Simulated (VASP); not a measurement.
# CrCoN2 (P6_3/mmc) in VASP: reference runs

Reference runs on CrCoN2: the cell as given and a disturbed copy.

Program: VASP 6.6.1. These are calculated values, not measurements. Logs are shortened: lines on timing, memory, paths and dates and some standing lists are left out, and cuts for length are marked.

## (1) The structure

It takes space group P6_3/mmc (No. 194, hexagonal). Conventional cell: a = 2.755 Å, b = 2.755 Å, c = 9.880 Å, α = 90.00°, β = 90.00°, γ = 120.00°. Co (site symmetry -3m) is surrounded by 6 N at 2.02 Å. Around Cr (site symmetry -6m2) lie 6 N at 2.01 Å. N (site symmetry 3m) has 3 Cr at 2.01 Å and 3 Co at 2.02 Å as nearest neighbours.

The cell comes from a database or a generator and needn't be the stable form of this composition.

## (2) Single point, PBE, collinear spin, ferromagnetic start

Contents of INCAR:

```
ALGO = Normal ; EDIFF = 1E-7
ENCUT = 520 ; GGA = PE
ISIF = 2 ; ISMEAR = -1
ISPIN = 2 ; LASPH = T
LCHARG = F ; LMAXMIX = 4
LORBIT = 11 ; LREAL = F
LWAVE = F ; MAGMOM = 2 2 3 3 0 0 0 0
NBANDS = 45 ; NELM = 100
PREC = Accurate ; SIGMA = 0.05
```

Contents of KPOINTS:

```
k-points
0
Gamma
  11 11 3
```

Contents of POSCAR:

```
CrCoN2
1.0
    2.7550963278      0.0000000000      0.0000000000
   -1.3775481639      2.3859834098      0.0000000000
    0.0000000000      0.0000000000      9.8795060000
Co Cr N
2 2 4
Direct
    0.0000000000      0.0000000000      0.5000000000
    0.0000000000      0.0000000000      0.0000000000
    0.6666666667      0.3333333333      0.7500000000
    0.3333333333      0.6666666667      0.2500000000
    0.6666666667      0.3333333333      0.3738570000
    0.3333333333      0.6666666667      0.6261430000
    0.3333333333      0.6666666667      0.8738570000
    0.6666666667      0.3333333333      0.1261430000
```

Potentials or basis: VASP PAW PBE potentials, release 64 (Co, Cr_pv, N).

Run with:

```
$ cat potpaw_PBE.64/Co/POTCAR potpaw_PBE.64/Cr_pv/POTCAR potpaw_PBE.64/N/POTCAR > POTCAR
$ mpirun -np 1 vasp_std > vasp.out
```

OUTCAR:

```text
EDIFF = 1E-7
   ENCUT = 520
   GGA = PE
   ISIF = 2
   ISMEAR = -1
   ISPIN = 2
   LASPH = T
   LORBIT = 11
   LREAL = F
   NELM = 100
   PREC = Accurate

 ion  position               nearest neighbor table
   1  0.000  0.000  0.500-   5 2.02   6 2.02   5 2.02   6 2.02   5 2.02   6 2.02   3 2.94   4 2.94
                             4 2.94   3 2.94   3 2.94   4 2.94
   2  0.000  0.000  0.000-   7 2.02   8 2.02   8 2.02   7 2.02   8 2.02   7 2.02   3 2.94   4 2.94
                             4 2.94   3 2.94   3 2.94   4 2.94
   3  0.667  0.333  0.750-   6 2.01   7 2.01   6 2.01   7 2.01   6 2.01   7 2.01   1 2.94   2 2.94
                             1 2.94   2 2.94   1 2.94   2 2.94
   4  0.333  0.667  0.250-   5 2.01   8 2.01   5 2.01   8 2.01   5 2.01   8 2.01   1 2.94   2 2.94
                             1 2.94   2 2.94   1 2.94   2 2.94
   5  0.667  0.333  0.374-   4 2.01   4 2.01   4 2.01   1 2.02   1 2.02   1 2.02
   6  0.333  0.667  0.626-   3 2.01   3 2.01   3 2.01   1 2.02   1 2.02   1 2.02
   7  0.333  0.667  0.874-   3 2.01   3 2.01   3 2.01   2 2.02   2 2.02   2 2.02
   8  0.667  0.333  0.126-   4 2.01   4 2.01   4 2.01   2 2.02   2 2.02   2 2.02

  LATTYP: Found a hexagonal cell.
 ALAT       =     2.7550963278
 C/A-ratio  =     3.5859022061

  Lattice vectors:

 A1 = (   2.7550963278,   0.0000000000,   0.0000000000)
 A2 = (  -1.3775481639,   2.3859834098,   0.0000000000)
 A3 = (   0.0000000000,   0.0000000000,   9.8795060000)

Analysis of symmetry for initial positions (statically):
=====================================================================
 Subroutine PRICEL returns:
 Original cell was already a primitive cell.

 Routine SETGRP: Setting up the symmetry group for a
 hexagonal supercell.

 Subroutine GETGRP returns: Found 24 space group operations
 (whereof 12 operations were pure point group operations)
 out of a pool of 24 trial point group operations.

The static configuration has the point symmetry D_3d.
 The point group associated with its full space group is D_6h.

Analysis of symmetry for dynamics (positions and initial velocities):
=====================================================================
 Subroutine PRICEL returns:
 Original cell was already a primitive cell.

 Routine SETGRP: Setting up the symmetry group for a
 hexagonal supercell.

 Subroutine GETGRP returns: Found 24 space group operations
 (whereof 12 operations were pure point group operations)
 out of a pool of 24 trial point group operations.

The dynamic configuration has the point symmetry D_3d.
 The point group associated with its full space group is D_6h.

Analysis of structural, dynamic, and magnetic symmetry:
=====================================================================
 Subroutine PRICEL returns:
 Original cell was already a primitive cell.

 Routine SETGRP: Setting up the symmetry group for a
 hexagonal supercell.

 Subroutine GETGRP returns: Found 24 space group operations
 (whereof 12 operations were pure point group operations)
 out of a pool of 24 trial point group operations.

The overall configuration has the point symmetry D_3d.
 The point group associated with its full space group is D_6h.

 Subroutine INISYM returns: Found 24 space group operations
 (whereof 12 operations are pure point group operations),
 and found     1 'primitive' translations

----------------------------------------------------------------------------------------

                                     Primitive cell

  volume of cell :      64.9441

  direct lattice vectors                    reciprocal lattice vectors
     2.755096328  0.000000000  0.000000000     0.362963716  0.209557199  0.000000000
    -1.377548164  2.385983410  0.000000000     0.000000000  0.419114398  0.000000000
     0.000000000  0.000000000  9.879506000     0.000000000  0.000000000  0.101219636

  length of vectors
     2.755096328  2.755096328  9.879506000     0.419114398  0.419114398  0.101219636

  position of ions in fractional coordinates (direct lattice)
     0.000000000  0.000000000  0.500000000
     0.000000000  0.000000000  0.000000000
     0.666666667  0.333333333  0.750000000
     0.333333333  0.666666667  0.250000000
     0.666666667  0.333333333  0.373857000
     0.333333333  0.666666667  0.626143000
     0.333333333  0.666666667  0.873857000
     0.666666667  0.333333333  0.126143000

  ion indices of the primitive-cell ions
   primitive index   ion index
                 1           1
                 2           2
                 3           3
                 4           4
                 5           5
                 6           6
                 7           7
                 8           8

----------------------------------------------------------------------------------------

 KPOINTS: k-points

Automatic generation of k-mesh.
 Grid dimensions read from file:
 generate k-points for:   11   11    3

 Generating k-lattice:

  Cartesian coordinates                     Fractional coordinates (reciprocal lattice)
     0.032996701  0.019050654  0.000000000     0.090909091  0.000000000  0.000000000
     0.000000000  0.038101309  0.000000000     0.000000000  0.090909091  0.000000000
     0.000000000  0.000000000  0.033739879     0.000000000  0.000000000  0.333333333

  Length of vectors
     0.038101309  0.038101309  0.033739879

  Shift w.r.t. Gamma in fractional coordinates (k-lattice)
     0.000000000  0.000000000  0.000000000

 Subroutine IBZKPT returns following result:
 ===========================================

 Found     32 irreducible k-points:

 Following reciprocal coordinates:
            Coordinates               Weight
  0.000000  0.000000  0.000000      1.000000
  0.090909  0.000000  0.000000      6.000000
  0.181818  0.000000  0.000000      6.000000
  0.272727  0.000000  0.000000      6.000000
  0.363636  0.000000  0.000000      6.000000
  0.454545  0.000000  0.000000      6.000000
[... 16 lines left out ...]
  0.090909  0.090909  0.333333     12.000000
  0.181818  0.090909  0.333333     24.000000
 [... further k-points ...]
   k-points           NKPTS =     32   k-points in BZ     NKDIM =     32   number of bands    NBANDS=     45
   number of dos      NEDOS =    301   number of ions     NIONS =      8
   total plane-waves  NPLWV =  32000
   dimension x,y,z NGX =    20 NGY =   20 NGZ =   80
   dimension x,y,z NGXF=    40 NGYF=   40 NGZF=  160
   ions per type =               2   2   4
   NGX,Y,Z   is equivalent  to a cutoff of  12.07, 12.07, 13.46 a.u.
   NGXF,Y,Z  is equivalent  to a cutoff of  24.14, 24.14, 26.92 a.u.
 SYSTEM =  unknown system
   PREC   = accura    normal or accurate (medium, high low for compatibility)
   ISTART =      0    job   : 0-new  1-cont  2-samecut
   ICHARG =      2    charge: 1-file 2-atom 10-const
   ISPIN  =      2    spin polarized calculation?
   LNONCOLLINEAR =      F non collinear calculations
   LSORBIT =      F    spin-orbit coupling
   LASPH  =      T    aspherical Exc in radial PAW
   ENCUT  =  520.0 eV  38.22 Ry    6.18 a.u.   5.12  5.12 18.37*2*pi/ulx,y,z
   NELM   =    100;   NELMIN=  2; NELMDL= -5     # of ELM steps
   EDIFF  = 0.1E-06   stopping-criterion for ELM
   LREAL  =      F    real-space projection
   EDIFFG = 0.1E-05   stopping-criterion for IOM
   NSW    =      0    number of steps for IOM
   IBRION =     -1    ionic relax: 0-MD 1-quasi-New 2-CG
   NFREE  =      0    steps in history (QN), initial steepest desc. (CG)
   ISIF   =      2    stress and relaxation
   ISYM   =      2    0-nonsym 1-usesym 2-fastsym
   POTIM  = 0.5000    time-step for ionic-motion
   TEBEG  =    0.0;   TEEND  =   0.0 temperature during run
   PSTRESS=    0.0 pullay stress
   NELECT =      62.0000    total number of electrons
   NUPDOWN=      -1.0000    fix difference up-down
   EMIN   =  10.00;   EMAX   =-10.00  energy-range for DOS
   EFERMI =   0.00;   METHOD = LEGACY
   ISMEAR =    -1;   SIGMA  =   0.05  broadening in eV -4-tet -1-fermi 0-gaus
   EFERMI_NEDOS =   21; number of points for ismear=-14 and -15
   IALGO  =     38    algorithm
   IMIX   =      4    mixing-type and parameters
     AMIX     =   0.40;   BMIX     =  1.00
     AMIX_MAG =   1.60;   BMIX_MAG =  1.00
  volume/ion in A,a.u.               =       8.12        54.78
  Fermi-wavevector in a.u.,A,eV,Ry     =   1.611977  3.046195 35.354341  2.598471
  Thomas-Fermi vector in A             =   2.707281
   LORBIT       =     11    0 simple, 1 ext, 2 COOP (PROOUT), +10 PAW based schemes
   GGA     = PE    functional components
   LHFCALC =     F    Hartree Fock is set to
   AEXX    =    0.0000 exact exchange contribution
   IVDW    =     0    specifies the selected vdW correction
   LEPSILON=     F    determine dielectric tensor
   LRPA    =     F    only Hartree local field effects (RPA)
 spin polarized calculation
  energy-cutoff  :      520.00
  volume of cell :       64.94
 maximum number of plane-waves:      1765
   NGX = 11   NGY = 11   NGZ = 37

 number of electron      62.0000000 magnetization      10.0000000

 number of electron      62.0000022 magnetization       0.0004427

 Free energy of the ion-electron system (eV)
  ---------------------------------------------------
  ext. energy  EPLUGINS =         0.00000000
  ---------------------------------------------------
  free energy    TOTEN  =       -66.45748433 eV

  energy without entropy =      -66.40545374  energy(sigma->0) =      -66.43146904

 E-fermi :  11.0986     XC(G=0): -13.7785

 val. band max:       11.0820168389   @ k =   0.0000   0.0000   0.3333
 cond. band min:      11.0994822256   @ k =   0.0000   0.0000   0.0000
 fundamental gap:      0.0174653867
 Fermi energy:        11.0985959527

 spin component 1

 k-point     1 :       0.0000    0.0000    0.0000
  band No.  band energies     occupation
      1     -32.9320      1.00000
      2     -32.9311      1.00000
      3     -32.6938      1.00000
      4     -32.6938      1.00000
      5     -32.6938      1.00000
      6     -32.6938      1.00000
[... 35 lines left out ...]
     42      13.9910      0.00000
     43      17.1711      0.00000
[... 1017 lines left out ...]
      3     -32.8624      1.00000
      4     -32.8623      1.00000
      5     -32.7395      1.00000
      6     -32.7395      1.00000
[... 35 lines left out ...]
     42      14.2402      0.00000
     43      17.4989      0.00000

 [... further k-points ...]

 spin component 2

 k-point     1 :       0.0000    0.0000    0.0000
  band No.  band energies     occupation
      1     -32.9318      1.00000
      2     -32.9309      1.00000
      3     -32.6937      1.00000
      4     -32.6937      1.00000
      5     -32.6937      1.00000
      6     -32.6937      1.00000
[... 35 lines left out ...]
     42      13.9911      0.00000
     43      17.1711      0.00000
[... 1017 lines left out ...]
      3     -32.8623      1.00000
      4     -32.8622      1.00000
      5     -32.7394      1.00000
      6     -32.7394      1.00000
[... 35 lines left out ...]
     42      14.2403      0.00000
     43      17.4990      0.00000

 [... further k-points ...]

 [bands above 43 left out]

------------------------ aborting loop because EDIFF is reached ----------------------------------------

  FORCE on cell =-STRESS in cart. coord.  units (eV):
  Direction    XX          YY          ZZ          XY          YZ          ZX
  --------------------------------------------------------------------------------------
  -------------------------------------------------------------------------------------
  Total       -1.1344767     -1.1344767     -1.0608536      0.0000000      0.0000000      0.0000000
  in kB      -27.9876685    -27.9876685    -26.1713779      0.0000000      0.0000000      0.0000000
  external PRESSURE =     -27.3822383 kB  Pullay stress =       0.0000000 kB

 VOLUME and BASIS-vectors are now :
 -----------------------------------------------------------------------------
  energy-cutoff  :      520.00
  volume of cell :       64.94
      direct lattice vectors                 reciprocal lattice vectors
     2.755096328  0.000000000  0.000000000     0.362963716  0.209557199  0.000000000
    -1.377548164  2.385983410  0.000000000     0.000000000  0.419114398  0.000000000
     0.000000000  0.000000000  9.879506000     0.000000000  0.000000000  0.101219636

 POSITION                                       TOTAL-FORCE (eV/Angst)
 -----------------------------------------------------------------------------------
      0.00000      0.00000      4.93975         0.000000      0.000000      0.000000
      0.00000      0.00000      0.00000         0.000000      0.000000      0.000000
      1.37755      0.79533      7.40963        -0.000000     -0.000000      0.000000
     -0.00000      1.59066      2.46988         0.000000      0.000000     -0.000000
      1.37755      0.79533      3.69352        -0.000000      0.000000      0.096773
     -0.00000      1.59066      6.18598         0.000000     -0.000000     -0.096773
     -0.00000      1.59066      8.63328         0.000000      0.000000      0.096773
      1.37755      0.79533      1.24623        -0.000000      0.000000     -0.096773
 -----------------------------------------------------------------------------------
    total drift:                                0.000000     -0.000000      0.000000

  FREE ENERGIE OF THE ION-ELECTRON SYSTEM (eV)
  ---------------------------------------------------
  free  energy   TOTEN  =       -66.4574843300 eV

  energy  without entropy=      -66.4054537436  energy(sigma->0) =      -66.43146904

 total charge

# of ion       s       p       d       tot
------------------------------------------
    1        0.371   0.561   7.454   8.386
    2        0.371   0.561   7.454   8.386
    3        0.326   6.414   4.326  11.066
    4        0.326   6.414   4.326  11.066
    5        1.244   2.460   0.000   3.703
    6        1.244   2.460   0.000   3.703
    7        1.244   2.460   0.000   3.703
    8        1.244   2.460   0.000   3.703
--------------------------------------------------
tot          6.369  23.789  23.558  53.716

 magnetization (x)

# of ion       s       p       d       tot
------------------------------------------
    1        0.000   0.000   0.000   0.000
    2        0.000   0.000   0.000   0.000
    3        0.000   0.000   0.000   0.000
    4        0.000   0.000   0.000   0.000
    5       -0.000  -0.000   0.000  -0.000
    6       -0.000  -0.000   0.000  -0.000
    7       -0.000  -0.000   0.000  -0.000
    8       -0.000  -0.000   0.000  -0.000
--------------------------------------------------
tot          0.000  -0.000   0.001   0.000
```

Run time: 4.8 min. Hardware: 1 thread of Intel Xeon Platinum 8488C (Sapphire Rapids), shared host; peak memory 0.29 GiB.

What came out:

| Item | Value |
| --- | --- |
| Free energy | -66.4575 eV |
| Pressure | -2.7 GPa |
| Largest force | 0.097 eV/Å |
| Band gap on the k mesh | none (metal or under the smearing width) |
| Net moment | 0.00 μB per cell |
| Valence electrons inside the program's atomic spheres | Co 8.39; Cr 11.07; N 3.70 |

Forces on the atoms (eV/Å):
```
Co   0.000  0.000  0.000
Co   0.000  0.000  0.000
Cr   0.000  0.000  0.000
Cr   0.000  0.000  0.000
N    0.000  0.000  0.097
N    0.000  0.000 -0.097
N    0.000  0.000  0.097
N    0.000  0.000 -0.097
```

Caveat: the starting moments collapsed, and a magnetic state may lie lower. With open d or f shells a metallic result of PBE can be an artefact of self-interaction; +U or a hybrid may open a gap.

(Continued in part 2 of 2.)
